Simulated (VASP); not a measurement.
# Ca2AsI (R-3m) in VASP: notebook, part 2 of 2

VASP 6.6.1. Earlier steps stand in the parts before.

### 4 Single point, r2SCAN (strain -0.025 along x and y, -0.025 along z)

File POSCAR:

```
Ca2AsI
1.0
    2.1435367189      1.2375715017      7.2442500000
   -2.1435367189      1.2375715017      7.2442500000
    0.0000000000     -2.4751430033      7.2442500000
Ca As I
2 1 1
Direct
    0.2313000000      0.2313000000      0.2313000000
    0.7687000000      0.7687000000      0.7687000000
    0.5000000000      0.5000000000      0.5000000000
    0.0000000000      0.0000000000      0.0000000000
```

File INCAR.step1:

```
SYSTEM = Ca2AsI
ALGO     = Normal         ! electronic algorithm
EDIFF    = 1E-4           ! SCF threshold, eV
ENCUT    = 520            ! plane-wave cutoff, eV
GGA      = PE             ! functional
ISMEAR   = 0              ! smearing method
LASPH    = .TRUE.         ! aspherical terms in the spheres
LCHARG   = .FALSE.        ! write CHGCAR
LREAL    = .FALSE.        ! projectors in reciprocal space
LWAVE    = .TRUE.         ! write WAVECAR
NBANDS   = 24             ! bands
NELM     = 80             ! most SCF steps
PREC     = Accurate       ! precision mode
SIGMA    = 0.05           ! smearing width, eV
```

File INCAR.step2:

```
SYSTEM = Ca2AsI
ALGO     = Normal         ! electronic algorithm
EDIFF    = 1E-6           ! SCF threshold, eV
ENCUT    = 520            ! plane-wave cutoff, eV
ISIF     = 2              ! what is computed and relaxed
ISMEAR   = 0              ! smearing method
ISTART   = 1            
LASPH    = .TRUE.         ! aspherical terms in the spheres
LCHARG   = .FALSE.        ! write CHGCAR
LMIXTAU  = .TRUE.       
LREAL    = .FALSE.        ! projectors in reciprocal space
LWAVE    = .FALSE.        ! write WAVECAR
METAGGA  = R2SCAN         ! meta-GGA
NBANDS   = 24             ! bands
NELM     = 80             ! most SCF steps
PREC     = Accurate       ! precision mode
SIGMA    = 0.05           ! smearing width, eV
```

File KPOINTS:

```
k-points
0
G
  6 6 6
  0 0 0
```

Run with:

```bash
> cat potpaw_PBE.64/Ca_sv/POTCAR potpaw_PBE.64/As/POTCAR potpaw_PBE.64/I/POTCAR > POTCAR
> cp INCAR.step1 INCAR
> mpirun -np 1 vasp_std > vasp.out
> cp INCAR.step2 INCAR
> mpirun -np 1 vasp_std > vasp.out
```

Wall time 13 min (1 thread of Intel Xeon Platinum 8488C (Sapphire Rapids), shared host); peak memory 0.59 GiB.

It converged, with:

```yaml
Free_energy: -59.8038 eV
Pressure: 3.5 GPa
Largest_force: 0.316 eV/Å
Band_gap_on_the_k_mesh: 1.78 eV, indirect (least direct gap 2.09 eV)
```

Forces on the atoms (eV/Å):
```
Ca   0.000  0.000  0.316
Ca   0.000  0.000 -0.316
As   0.000  0.000  0.000
I    0.000  0.000  0.000
```

Stress tensor (GPa, compression positive):
```
3.50 0.00 0.00
0.00 3.50 0.00
0.00 0.00 3.37
```

Levels at points of the mesh, in eV from the valence-band top:
```tsv
k point	band 12	band 13	band 14	band 15	band 16	band 17	band 18	band 19	band 20	band 21
(0.00, 0.00, 0.00)	-2.66	-2.66	-0.52	0.00	0.00	3.14	3.42	3.42	3.67	4.17
(0.50, 0.00, 0.00)	-3.80	-3.14	-2.11	-0.80	-0.32	2.56	3.45	4.32	4.95	5.20
(0.50, 0.50, 0.00)	-3.93	-3.14	-1.65	-0.44	-0.32	1.78	3.37	3.70	4.62	5.27
(0.50, 0.50, 0.50)	-2.61	-2.61	-1.64	-0.19	-0.19	3.05	3.76	3.76	4.09	4.58
```

Caveat: the cell differs from its parent crystal (strain -0.025 along x and y, -0.025 along z); the PAW data sets were made with another functional, which shifts forces and pressure a little; spin-orbit coupling is left out, which moves the levels of the heavy elements. A k mesh can miss the band edges.

### 5 Single point, r2SCAN (strain -0.050 along x and y, +0.050 along z)

File POSCAR:

```
Ca2AsI
1.0
    2.0885742389      1.2058388991      7.8015000000
   -2.0885742389      1.2058388991      7.8015000000
    0.0000000000     -2.4116777981      7.8015000000
Ca As I
2 1 1
Direct
    0.2313000000      0.2313000000      0.2313000000
    0.7687000000      0.7687000000      0.7687000000
    0.5000000000      0.5000000000      0.5000000000
    0.0000000000      0.0000000000      0.0000000000
```

File INCAR.step1:

```
PREC = Accurate
ENCUT = 520
ISMEAR = 0
SIGMA = 0.05
LREAL = False
LASPH = True
NELM = 80
NBANDS = 24
GGA = PE
ALGO = Normal
EDIFF = 1E-4
LWAVE = True
LCHARG = False
```

File INCAR.step2:

```
PREC = Accurate
ENCUT = 520
EDIFF = 1E-6
ISMEAR = 0
SIGMA = 0.05
LREAL = False
LASPH = True
NELM = 80
ALGO = Normal
ISIF = 2
LWAVE = False
LCHARG = False
METAGGA = R2SCAN
LMIXTAU = True
NBANDS = 24
ISTART = 1
```

File KPOINTS:

```
Automatic mesh
0
Gamma
  6 6 6
```

Run with:

```bash
> cat potpaw_PBE.64/Ca_sv/POTCAR potpaw_PBE.64/As/POTCAR potpaw_PBE.64/I/POTCAR > POTCAR
> cp INCAR.step1 INCAR
> mpirun -np 1 vasp_std > vasp.out
> cp INCAR.step2 INCAR
> mpirun -np 1 vasp_std > vasp.out
```

Run time: 21 min. Hardware: 1 thread of Intel Xeon Platinum 8488C (Sapphire Rapids), shared host; peak memory 0.68 GiB.

Results (log left out):

```yaml
Free_energy: -59.7329 eV
Pressure: 2.6 GPa
Largest_force: 0.086 eV/Å
Band_gap_on_the_k_mesh: 1.54 eV, indirect (least direct gap 1.92 eV)
```

Forces on the atoms (eV/Å):
```
Ca   0.000  0.000  0.086
Ca   0.000  0.000 -0.086
As   0.000  0.000  0.000
I    0.000  0.000  0.000
```

Stress tensor (GPa, compression positive):
```
 4.27  0.00  0.00
 0.00  4.27  0.00
 0.00  0.00 -0.69
```

Levels at points of the mesh, in eV from the valence-band top:
| k point | band 12 | band 13 | band 14 | band 15 | band 16 | band 17 | band 18 | band 19 | band 20 | band 21 |
| --- | --- | --- | --- | --- | --- | --- | --- | --- | --- | --- |
| (0.00, 0.00, 0.00) | -2.57 | -2.57 | -1.21 | 0.00 | 0.00 | 2.49 | 3.21 | 3.41 | 3.41 | 3.95 |
| (0.50, 0.00, 0.00) | -4.07 | -3.15 | -2.39 | -1.15 | -0.39 | 2.16 | 3.23 | 3.45 | 4.50 | 4.80 |
| (0.50, 0.50, 0.00) | -4.15 | -3.16 | -2.09 | -0.92 | -0.38 | 1.54 | 2.78 | 3.26 | 4.40 | 5.05 |
| (0.50, 0.50, 0.50) | -2.54 | -2.54 | -2.15 | -0.13 | -0.13 | 3.14 | 3.57 | 3.66 | 3.66 | 4.51 |

Caveat: the cell differs from its parent crystal (strain -0.050 along x and y, +0.050 along z); the PAW data sets were made with another functional, which shifts forces and pressure a little; spin-orbit coupling is left out, which moves the levels of the heavy elements. A k mesh can miss the band edges.

### 6 Single point, r2SCAN (strain +0.000 along x and y, -0.050 along z)

File POSCAR:

```
Ca2AsI
1.0
    2.1984991988      1.2693041043      7.0585000000
   -2.1984991988      1.2693041043      7.0585000000
    0.0000000000     -2.5386082085      7.0585000000
Ca As I
2 1 1
Direct
    0.2313000000      0.2313000000      0.2313000000
    0.7687000000      0.7687000000      0.7687000000
    0.5000000000      0.5000000000      0.5000000000
    0.0000000000      0.0000000000      0.0000000000
```

File INCAR.step1:

```
ALGO = Normal ; EDIFF = 1E-4
ENCUT = 520 ; GGA = PE
ISMEAR = 0 ; LASPH = True
LCHARG = False ; LREAL = False
LWAVE = True ; NBANDS = 24
NELM = 100 ; PREC = Accurate
SIGMA = 0.05
```

File INCAR.step2:

```
ALGO = Normal ; EDIFF = 1E-6
ENCUT = 520 ; ISIF = 2
ISMEAR = 0 ; ISTART = 1
LASPH = True ; LCHARG = True
LELF = True ; LMIXTAU = True
LREAL = False ; LVHAR = True
LWAVE = False ; METAGGA = R2SCAN
NBANDS = 24 ; NELM = 100
PREC = Accurate ; SIGMA = 0.05
```

File KPOINTS:

```
k-points
0
Gamma
  6 6 6
```

Potentials or basis: VASP PAW PBE potentials, release 64 (Ca_sv, As, I).

Run with:

```bash
> cat potpaw_PBE.64/Ca_sv/POTCAR potpaw_PBE.64/As/POTCAR potpaw_PBE.64/I/POTCAR > POTCAR
> cp INCAR.step1 INCAR
> mpirun -np 1 vasp_std > vasp.out
> cp INCAR.step2 INCAR
> mpirun -np 1 vasp_std > vasp.out
```

OUTCAR:

```text
EDIFF = 1E-6
   ENCUT = 520
   ISIF = 2
   ISMEAR = 0
   ISTART = 1
   LASPH = True
   LREAL = False
   METAGGA = R2SCAN
   NELM = 100
   PREC = Accurate

 ion  position               nearest neighbor table
   1  0.231  0.231  0.231-   3 2.88   3 2.88   3 2.88   4 3.33   4 3.33   4 3.33
   2  0.769  0.769  0.769-   3 2.88   3 2.88   3 2.88   4 3.33   4 3.33   4 3.33
   3  0.500  0.500  0.500-   1 2.88   1 2.88   2 2.88   2 2.88   1 2.88   2 2.88
   4  0.000  0.000  0.000-   2 3.33   2 3.33   1 3.33   1 3.33   2 3.33   1 3.33

[... 848 lines left out ...]
  Direction    XX          YY          ZZ          XY          YZ          ZX
  --------------------------------------------------------------------------------------
  -------------------------------------------------------------------------------------
  Total        0.9814037      0.9814037      2.5454627     -0.0000000      0.0000000      0.0000000
  in kB       13.3046240     13.3046240     34.5081479     -0.0000000      0.0000000      0.0000000
  external PRESSURE =      20.3724653 kB  Pullay stress =       0.0000000 kB

 VOLUME and BASIS-vectors are now :
 -----------------------------------------------------------------------------
  energy-cutoff  :      520.00
  volume of cell :      118.18
      direct lattice vectors                 reciprocal lattice vectors
     2.198499199  1.269304104  7.058500000     0.227427875  0.131305545  0.047224387
    -2.198499199  1.269304104  7.058500000    -0.227427875  0.131305545  0.047224387
     0.000000000 -2.538608208  7.058500000     0.000000000 -0.262611089  0.047224387

 POSITION                                       TOTAL-FORCE (eV/Angst)
 -----------------------------------------------------------------------------------
      0.00000      0.00000      4.89789         0.000000      0.000000      0.253398
      0.00000      0.00000     16.27761         0.000000     -0.000000     -0.253398
      0.00000      0.00000     10.58775        -0.000000     -0.000000     -0.000000
      0.00000      0.00000      0.00000         0.000000     -0.000000     -0.000000
 -----------------------------------------------------------------------------------
    total drift:                               -0.000000     -0.000000      0.000000

  FREE ENERGIE OF THE ION-ELECTRON SYSTEM (eV)
  ---------------------------------------------------
  free  energy   TOTEN  =       -59.8279458152 eV

  energy  without entropy=      -59.8279458152  energy(sigma->0) =      -59.82794582
```

OUTCAR.step1:

```text
EDIFF = 1E-4
   ENCUT = 520
   GGA = PE
   ISMEAR = 0
[... 877 lines left out ...]
      0.00000      0.00000      4.89789         0.000000      0.000000      0.238703
      0.00000      0.00000     16.27761         0.000000     -0.000000     -0.238703
      0.00000      0.00000     10.58775        -0.000000     -0.000000     -0.000000
      0.00000      0.00000      0.00000         0.000000     -0.000000      0.000000
 -----------------------------------------------------------------------------------
    total drift:                               -0.000000     -0.000000      0.000000

  FREE ENERGIE OF THE ION-ELECTRON SYSTEM (eV)
  ---------------------------------------------------
  free  energy   TOTEN  =       -15.6096078023 eV

  energy  without entropy=      -15.6096078023  energy(sigma->0) =      -15.60960780
```

OSZICAR.step1:

```text
N       E                     dE             d eps       ncg     rms          rms(c)
DAV:   1     0.255976354996E+03    0.25598E+03   -0.14568E+04  1536   0.119E+03
DAV:   2     0.635463693081E+00   -0.25534E+03   -0.24348E+03  1760   0.326E+02
DAV:   3    -0.155980926318E+02   -0.16234E+02   -0.16067E+02  2584   0.686E+01
DAV:   4    -0.167648227379E+02   -0.11667E+01   -0.11632E+01  2520   0.153E+01
DAV:   5    -0.167981208299E+02   -0.33298E-01   -0.33297E-01  2224   0.197E+00    0.605E+00
DAV:   6    -0.158530172972E+02    0.94510E+00   -0.14120E+00  1912   0.586E+00    0.351E+00
DAV:   7    -0.156195477511E+02    0.23347E+00   -0.14712E+00  1960   0.523E+00    0.124E+00
DAV:   8    -0.156130145488E+02    0.65332E-02   -0.26498E-01  2000   0.239E+00    0.588E-01
DAV:   9    -0.156096419260E+02    0.33726E-02   -0.41344E-02  2256   0.906E-01    0.337E-01
DAV:  10    -0.156098124479E+02   -0.17052E-03   -0.82711E-03  2016   0.452E-01    0.200E-01
DAV:  11    -0.156096454366E+02    0.16701E-03   -0.88903E-04  2176   0.161E-01    0.799E-02
DAV:  12    -0.156096078023E+02    0.37634E-04   -0.33189E-04  1800   0.713E-02
   1 F= -.15609608E+02 E0= -.15609608E+02  d E =-.195087E-18
```

Run time: 14 min. Hardware: 1 thread of Intel Xeon Platinum 8488C (Sapphire Rapids), shared host; peak memory 0.5 GiB.

What came out:

```yaml
Free_energy: -59.8279 eV
Pressure: 2.0 GPa
Largest_force: 0.253 eV/Å
Band_gap_on_the_k_mesh: 1.90 eV, indirect (least direct gap 2.10 eV)
```

Forces on the atoms (eV/Å):
```
Ca   0.000  0.000  0.253
Ca   0.000  0.000 -0.253
As   0.000  0.000  0.000
I    0.000  0.000  0.000
```

Levels at points of the mesh, in eV from the valence-band top:
```csv
k point,band 14,band 15,band 16,band 17,band 18,band 19
"(0.00, 0.00, 0.00)",-0.20,0.00,0.00,3.01,3.36,3.36
"(0.50, 0.00, 0.00)",-1.95,-0.63,-0.30,2.75,3.52,4.61
"(0.50, 0.50, 0.00)",-1.42,-0.29,-0.20,1.90,3.53,3.84
"(0.50, 0.50, 0.50)",-1.36,-0.21,-0.21,2.93,3.74,3.74
```

Caveat: the cell differs from its parent crystal (strain +0.000 along x and y, -0.050 along z); the PAW data sets were made with another functional, which shifts forces and pressure a little; spin-orbit coupling is left out, which moves the levels of the heavy elements. A k mesh can miss the band edges.

### 7 The runs side by side

```csv
cell,gap on the mesh (eV),pressure (GPa),largest force (eV/Å)
"a = 7.480 Å, angles 33.3°, 4 atoms",1.79,4.8,0.45
"a = 7.988 Å, angles 30.3°, 4 atoms",1.59,3.8,0.24
"a = 7.655 Å, angles 32.5°, 4 atoms",1.78,3.5,0.32
"a = 8.166 Å, angles 29.6°, 4 atoms",1.54,2.6,0.09
"a = 7.501 Å, angles 34.1°, 4 atoms",1.90,2.0,0.25
```

Alike in all rows: task single point; level r2SCAN; potentials or basis VASP PAW PBE potentials, release 64 (Ca_sv, As, I); no spin polarisation; k mesh 6 × 6 × 6; cutoff (eV) 520; smearing gaussian 0.05 eV.

Caveats: the PAW data sets were made with another functional, which shifts forces and pressure a little; spin-orbit coupling is left out, which moves the levels of the heavy elements.

Absolute energies hang on the potentials; compare differences alone.
